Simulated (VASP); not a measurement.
# NaZn4As3 (R-3m) in VASP: single point with r2SCAN

Aim: the single point of NaZn4As3 with r2SCAN.

Everything below comes from runs of VASP 6.6.1. Logs are shortened: lines on timing, memory, paths and dates and some standing lists are left out, and cuts for length are marked.

## Step 1: The cell of the first run

The structure is trigonal, space group R-3m (No. 166). Conventional cell: a = 4.136 Å, b = 4.136 Å, c = 32.594 Å, α = 90.00°, β = 90.00°, γ = 120.00°. Within 4.2 Å of Na (site symmetry -3m) lie 6 As at 3.07 Å and 6 Zn at 3.41 Å and 6 Na at 4.14 Å. Zn (site symmetry 3m) has 4 As at 2.44 to 3.00 Å and 3 Zn at 3.07 Å within 3.2 Å. Zn (site symmetry 3m) has 4 As at 2.43 to 2.62 Å and 6 Zn at 3.07 to 3.20 Å within 3.3 Å. As (site symmetry 3m) has 4 Zn at 2.43 to 2.44 Å and 3 Na at 3.07 Å within 3.2 Å. As (site symmetry -3m) has 8 Zn at 2.62 to 3.00 Å within 3.4 Å.

## Step 2: Single point, r2SCAN

Contents of POSCAR:

```
NaZn4As3
1.0
    2.0678510000      3.5816170000      0.0000000000
   -2.0678510000      3.5816170000      0.0000000000
    0.0000000000     -2.3877450000     10.8648040000
Na Zn As
1 4 3
Direct
    0.5000000000      0.5000000000      0.5000000000
    0.0920600000      0.0920600000      0.2761800000
    0.9079400000      0.9079400000      0.7238200000
    0.3006000000      0.3006000000      0.9018000000
    0.6994000000      0.6994000000      0.0982000000
    0.2259900000      0.2259900000      0.6779700000
    0.7740100000      0.7740100000      0.3220300000
    0.0000000000      0.0000000000      0.0000000000
```

Contents of INCAR.step1:

```
  ALGO = Normal
  EDIFF = 1E-4
  ENCUT = 520
  GGA = PE
  ISMEAR = -1
  LASPH = T
  LCHARG = F
  LREAL = F
  LWAVE = T
  NBANDS = 45
  NELM = 80
  PREC = Accurate
  SIGMA = 0.0189
```

Contents of INCAR.step2:

```
  ALGO = Normal
  EDIFF = 1E-7
  ENCUT = 520
  ISIF = 2
  ISMEAR = -1
  ISTART = 1
  LASPH = T
  LCHARG = F
  LMIXTAU = T
  LREAL = F
  LWAVE = F
  METAGGA = R2SCAN
  NBANDS = 45
  NELM = 80
  PREC = Accurate
  SIGMA = 0.0189
```

Contents of KPOINTS:

```
k-points
0
Gamma
  5 5 5
```

Potentials or basis: VASP PAW PBE potentials, release 64 (Na_pv, Zn, As).

Command:

```
$ cat potpaw_PBE.64/Na_pv/POTCAR potpaw_PBE.64/Zn/POTCAR potpaw_PBE.64/As/POTCAR > POTCAR
$ cp INCAR.step1 INCAR
$ mpirun -np 1 vasp_std > vasp.out
$ cp INCAR.step2 INCAR
$ mpirun -np 1 vasp_std > vasp.out
```

OUTCAR:

```text
EDIFF = 1E-7
   ENCUT = 520
   ISIF = 2
   ISMEAR = -1
   ISTART = 1
   LASPH = T
   LREAL = F
   METAGGA = R2SCAN
   NELM = 80
   PREC = Accurate

 ion  position               nearest neighbor table
   1  0.500  0.500  0.500-
   2  0.092  0.092  0.276-   7 2.44   7 2.44   7 2.44
   3  0.908  0.908  0.724-   6 2.44   6 2.44   6 2.44
   4  0.301  0.301  0.902-   6 2.43   8 2.62   8 2.62   8 2.62
   5  0.699  0.699  0.098-   7 2.43   8 2.62   8 2.62   8 2.62
   6  0.226  0.226  0.678-   4 2.43   3 2.44   3 2.44   3 2.44
   7  0.774  0.774  0.322-   5 2.43   2 2.44   2 2.44   2 2.44
   8  0.000  0.000  0.000-   4 2.62   5 2.62   5 2.62   5 2.62   4 2.62   4 2.62

  LATTYP: Found a trigonal (rhomboedric) cell.
 ALAT       =    11.1240866622
 COS(alpha) =     0.9308901814

  Lattice vectors:

 A1 = (   2.0678510000,   1.1938720000,  10.8648040000)
 A2 = (  -2.0678510000,   1.1938720000,  10.8648040000)
 A3 = (   0.0000000000,  -2.3877450000,  10.8648040000)

Analysis of symmetry for initial positions (statically):
=====================================================================
 Subroutine PRICEL returns:
 Original cell was already a primitive cell.

 Routine SETGRP: Setting up the symmetry group for a
 trigonal (rhombohedral) supercell.

 Subroutine GETGRP returns: Found 12 space group operations
 (whereof 12 operations were pure point group operations)
 out of a pool of 12 trial point group operations.

The static configuration has the point symmetry D_3d.

Analysis of symmetry for dynamics (positions and initial velocities):
=====================================================================
 Subroutine PRICEL returns:
 Original cell was already a primitive cell.

 Routine SETGRP: Setting up the symmetry group for a
 trigonal (rhombohedral) supercell.

 Subroutine GETGRP returns: Found 12 space group operations
 (whereof 12 operations were pure point group operations)
 out of a pool of 12 trial point group operations.

The dynamic configuration has the point symmetry D_3d.

 Subroutine INISYM returns: Found 12 space group operations
 (whereof 12 operations are pure point group operations),
 and found     1 'primitive' translations

----------------------------------------------------------------------------------------

                                     Primitive cell

  volume of cell :     160.9349

  direct lattice vectors                    reciprocal lattice vectors
     2.067851000  3.581617000  0.000000000     0.241796919  0.139601750  0.030680110
    -2.067851000  3.581617000  0.000000000    -0.241796919  0.139601750  0.030680110
     0.000000000 -2.387745000 10.864804000     0.000000000  0.000000000  0.092040317

  length of vectors
     4.135696809  4.135696809 11.124086126     0.280883726  0.280883726  0.092040317

  position of ions in fractional coordinates (direct lattice)
     0.500000000  0.500000000  0.500000000
     0.092060000  0.092060000  0.276180000
     0.907940000  0.907940000  0.723820000
     0.300600000  0.300600000  0.901800000
     0.699400000  0.699400000  0.098200000
     0.225990000  0.225990000  0.677970000
     0.774010000  0.774010000  0.322030000
     0.000000000  0.000000000  0.000000000

  ion indices of the primitive-cell ions
   primitive index   ion index
                 1           1
                 2           2
                 3           3
                 4           4
                 5           5
                 6           6
                 7           7
                 8           8

----------------------------------------------------------------------------------------

 KPOINTS: k-points

Automatic generation of k-mesh.
 Grid dimensions read from file:
 generate k-points for:    5    5    5

 Generating k-lattice:

  Cartesian coordinates                     Fractional coordinates (reciprocal lattice)
     0.048359384  0.027920350  0.006136022     0.200000000  0.000000000  0.000000000
    -0.048359384  0.027920350  0.006136022     0.000000000  0.200000000  0.000000000
     0.000000000  0.000000000  0.018408063     0.000000000  0.000000000  0.200000000

  Length of vectors
     0.056176745  0.056176745  0.018408063

  Shift w.r.t. Gamma in fractional coordinates (k-lattice)
     0.000000000  0.000000000  0.000000000

 Subroutine IBZKPT returns following result:
 ===========================================

 Found     19 irreducible k-points:

 Following reciprocal coordinates:
            Coordinates               Weight
  0.000000  0.000000  0.000000      1.000000
  0.200000  0.000000  0.000000      6.000000
  0.400000  0.000000 -0.000000      6.000000
  0.200000  0.200000 -0.000000      6.000000
  0.400000  0.200000 -0.000000     12.000000
 -0.400000  0.200000  0.000000     12.000000
[... 11 lines left out ...]
  0.000000  0.000000  0.400000      2.000000
  0.200000  0.000000  0.400000      6.000000
   k-points           NKPTS =     19   k-points in BZ     NKDIM =     19   number of bands    NBANDS=     45
   number of dos      NEDOS =    301   number of ions     NIONS =      8
   total plane-waves  NPLWV =  86016
   dimension x,y,z NGX =    32 NGY =   32 NGZ =   84
   dimension x,y,z NGXF=    64 NGYF=   64 NGZF=  168
   ions per type =               1   4   3
   NGX,Y,Z   is equivalent  to a cutoff of  12.86, 12.86, 12.55 a.u.
   NGXF,Y,Z  is equivalent  to a cutoff of  25.73, 25.73, 25.11 a.u.
 SYSTEM =  unknown system
   PREC   = accura    normal or accurate (medium, high low for compatibility)
   ISTART =      1    job   : 0-new  1-cont  2-samecut
   ICHARG =      0    charge: 1-file 2-atom 10-const
   ISPIN  =      1    spin polarized calculation?
   LNONCOLLINEAR =      F non collinear calculations
   LSORBIT =      F    spin-orbit coupling
   LASPH  =      T    aspherical Exc in radial PAW
   ENCUT  =  520.0 eV  38.22 Ry    6.18 a.u.   7.69  7.69 20.68*2*pi/ulx,y,z
   NELM   =     80;   NELMIN=  2; NELMDL=  0     # of ELM steps
   EDIFF  = 0.1E-06   stopping-criterion for ELM
   LREAL  =      F    real-space projection
   EDIFFG = 0.1E-05   stopping-criterion for IOM
   NSW    =      0    number of steps for IOM
   IBRION =     -1    ionic relax: 0-MD 1-quasi-New 2-CG
   NFREE  =      0    steps in history (QN), initial steepest desc. (CG)
   ISIF   =      2    stress and relaxation
   ISYM   =      2    0-nonsym 1-usesym 2-fastsym
   POTIM  = 0.5000    time-step for ionic-motion
   TEBEG  =    0.0;   TEEND  =   0.0 temperature during run
   PSTRESS=    0.0 pullay stress
   NELECT =      70.0000    total number of electrons
   NUPDOWN=      -1.0000    fix difference up-down
   EMIN   =  10.00;   EMAX   =-10.00  energy-range for DOS
   EFERMI =   0.00;   METHOD = LEGACY
   ISMEAR =    -1;   SIGMA  =   0.02  broadening in eV -4-tet -1-fermi 0-gaus
   EFERMI_NEDOS =   21; number of points for ismear=-14 and -15
   IALGO  =     38    algorithm
   IMIX   =      4    mixing-type and parameters
     AMIX     =   0.40;   BMIX     =  1.00
     AMIX_MAG =   1.60;   BMIX_MAG =  1.00
  volume/ion in A,a.u.               =      20.12       135.76
  Fermi-wavevector in a.u.,A,eV,Ry     =   1.240388  2.343993 20.933399  1.538561
  Thomas-Fermi vector in A             =   2.374830
   LORBIT       =      0    0 simple, 1 ext, 2 COOP (PROOUT), +10 PAW based schemes
   METAGGA = R2SCAN    functional components
   LHFCALC =     F    Hartree Fock is set to
   AEXX    =    0.0000 exact exchange contribution
   IVDW    =     0    specifies the selected vdW correction
   LEPSILON=     F    determine dielectric tensor
   LRPA    =     F    only Hartree local field effects (RPA)
 non-spin polarized calculation
  energy-cutoff  :      520.00
  volume of cell :      160.93
 maximum number of plane-waves:      4387
   NGX = 15   NGY = 15   NGZ = 41

 number of electron      70.0000036 magnetization

 Free energy of the ion-electron system (eV)
  ---------------------------------------------------
  ext. energy  EPLUGINS =         0.00000000
  ---------------------------------------------------
  free energy    TOTEN  =       -86.03720800 eV

  energy without entropy =      -86.03720749  energy(sigma->0) =      -86.03720775

 E-fermi :   3.0207     XC(G=0): -10.3365

 val. band max:        2.8208050149   @ k =   0.0000   0.0000   0.0000
 cond. band min:       3.2358647223   @ k =   0.4000   0.0000   0.2000
 fundamental gap:      0.4150597074
 Fermi energy:         3.0207015135

 k-point     1 :       0.0000    0.0000    0.0000
  band No.  band energies     occupation
      1     -22.4403      2.00000
      2     -22.4360      2.00000
      3     -22.4354      2.00000
      4     -10.0812      2.00000
      5      -9.3286      2.00000
      6      -9.1240      2.00000
[... 37 lines left out ...]
     44       7.8871      0.00000
     45       7.8871      0.00000

 k-point     2 :       0.2000    0.0000    0.0000
  band No.  band energies     occupation
      1     -22.4394      2.00000
      2     -22.4393      2.00000
      3     -22.4367      2.00000
      4      -9.7720      2.00000
      5      -9.0927      2.00000
      6      -8.9047      2.00000
[... 37 lines left out ...]
     44       8.3218      0.00000
     45       8.5511      0.00000

 k-point     3 :       0.4000    0.0000   -0.0000
  band No.  band energies     occupation
      1     -22.4452      2.00000
      2     -22.4382      2.00000
      3     -22.4378      2.00000
      4      -9.1046      2.00000
      5      -8.6416      2.00000
      6      -8.5566      2.00000
[... 37 lines left out ...]
     44       9.7072      0.00000
     45      10.0406      0.00000

 k-point     4 :       0.2000    0.2000   -0.0000
  band No.  band energies     occupation
      1     -22.4399      2.00000
      2     -22.4392      2.00000
      3     -22.4363      2.00000
      4      -9.7683      2.00000
      5      -9.1169      2.00000
      6      -8.8834      2.00000
[... 661 lines left out ...]
     44       9.6986      0.00000
     45      10.0898      0.00000

 k-point    18 :       0.0000    0.0000    0.4000
  band No.  band energies     occupation
      1     -22.4403      2.00000
      2     -22.4360      2.00000
      3     -22.4354      2.00000
      4     -10.0518      2.00000
      5      -9.4687      2.00000
      6      -9.0057      2.00000
[... 37 lines left out ...]
     44       7.7012      0.00000
     45       8.0564      0.00000

 k-point    19 :       0.2000    0.0000    0.4000
  band No.  band energies     occupation
      1     -22.4394      2.00000
      2     -22.4393      2.00000
      3     -22.4367      2.00000
      4      -9.7447      2.00000
      5      -9.2150      2.00000
      6      -8.8053      2.00000
[... 37 lines left out ...]
     44       8.4702      0.00000
     45       8.8359      0.00000

------------------------ aborting loop because EDIFF is reached ----------------------------------------

  FORCE on cell =-STRESS in cart. coord.  units (eV):
  Direction    XX          YY          ZZ          XY          YZ          ZX
  --------------------------------------------------------------------------------------
  -------------------------------------------------------------------------------------
  Total        0.2982720      0.2982710      0.5162023      0.0000000     -0.0000000      0.0000000
  in kB        2.9694275      2.9694176      5.1390192      0.0000000     -0.0000002      0.0000000
  external PRESSURE =       3.6926214 kB  Pullay stress =       0.0000000 kB

 VOLUME and BASIS-vectors are now :
 -----------------------------------------------------------------------------
  energy-cutoff  :      520.00
  volume of cell :      160.93
      direct lattice vectors                 reciprocal lattice vectors
     2.067851000  3.581617000  0.000000000     0.241796919  0.139601750  0.030680110
    -2.067851000  3.581617000  0.000000000    -0.241796919  0.139601750  0.030680110
     0.000000000 -2.387745000 10.864804000     0.000000000  0.000000000  0.092040317

 POSITION                                       TOTAL-FORCE (eV/Angst)
 -----------------------------------------------------------------------------------
      0.00000      2.38774      5.43240         0.000000     -0.000000      0.000000
      0.00000     -0.00000      3.00064        -0.000000      0.000000     -0.022722
      0.00000      4.77549      7.86416         0.000000     -0.000000      0.022722
      0.00000     -0.00000      9.79788         0.000000     -0.000000      0.053809
      0.00000      4.77549      1.06692         0.000000      0.000000     -0.053809
      0.00000     -0.00000      7.36601         0.000000      0.000000     -0.072623
      0.00000      4.77549      3.49879         0.000000     -0.000000      0.072623
      0.00000      0.00000      0.00000         0.000000     -0.000000      0.000000
 -----------------------------------------------------------------------------------
    total drift:                               -0.000000      0.000000      0.000000

  FREE ENERGIE OF THE ION-ELECTRON SYSTEM (eV)
  ---------------------------------------------------
  free  energy   TOTEN  =       -86.0372080002 eV

  energy  without entropy=      -86.0372074911  energy(sigma->0) =      -86.03720775
```

Wall time 17 min (1 thread of Intel Xeon 8259CL, shared host); peak memory 0.38 GiB.

What came out:

- Free energy: -86.0372 eV
- Pressure: 0.4 GPa
- Largest force: 0.073 eV/Å
- Band gap on the k mesh: 0.42 eV (least direct gap 0.48 eV)

Forces in eV/Å, atoms in the order of the input:
```
Na   0.000  0.000  0.000
Zn   0.000  0.000 -0.023
Zn   0.000  0.000  0.023
Zn   0.000  0.000  0.054
Zn   0.000  0.000 -0.054
As   0.000  0.000 -0.073
As   0.000  0.000  0.073
As   0.000  0.000  0.000
```

Stress tensor (GPa, compression positive):
```
0.30 0.00 0.00
0.00 0.30 0.00
0.00 0.00 0.51
```

Levels at points of the mesh, in eV from the valence-band top:
```tsv
k point	band 33	band 34	band 35	band 36	band 37	band 38
(0.00, 0.00, 0.00)	-0.40	0.00	0.00	0.48	1.23	1.47
```

Caveat: semilocal functionals underestimate gaps, and a narrow one can read as zero; the PAW data sets were made with another functional, which shifts forces and pressure a little. A k mesh can miss the band edges.
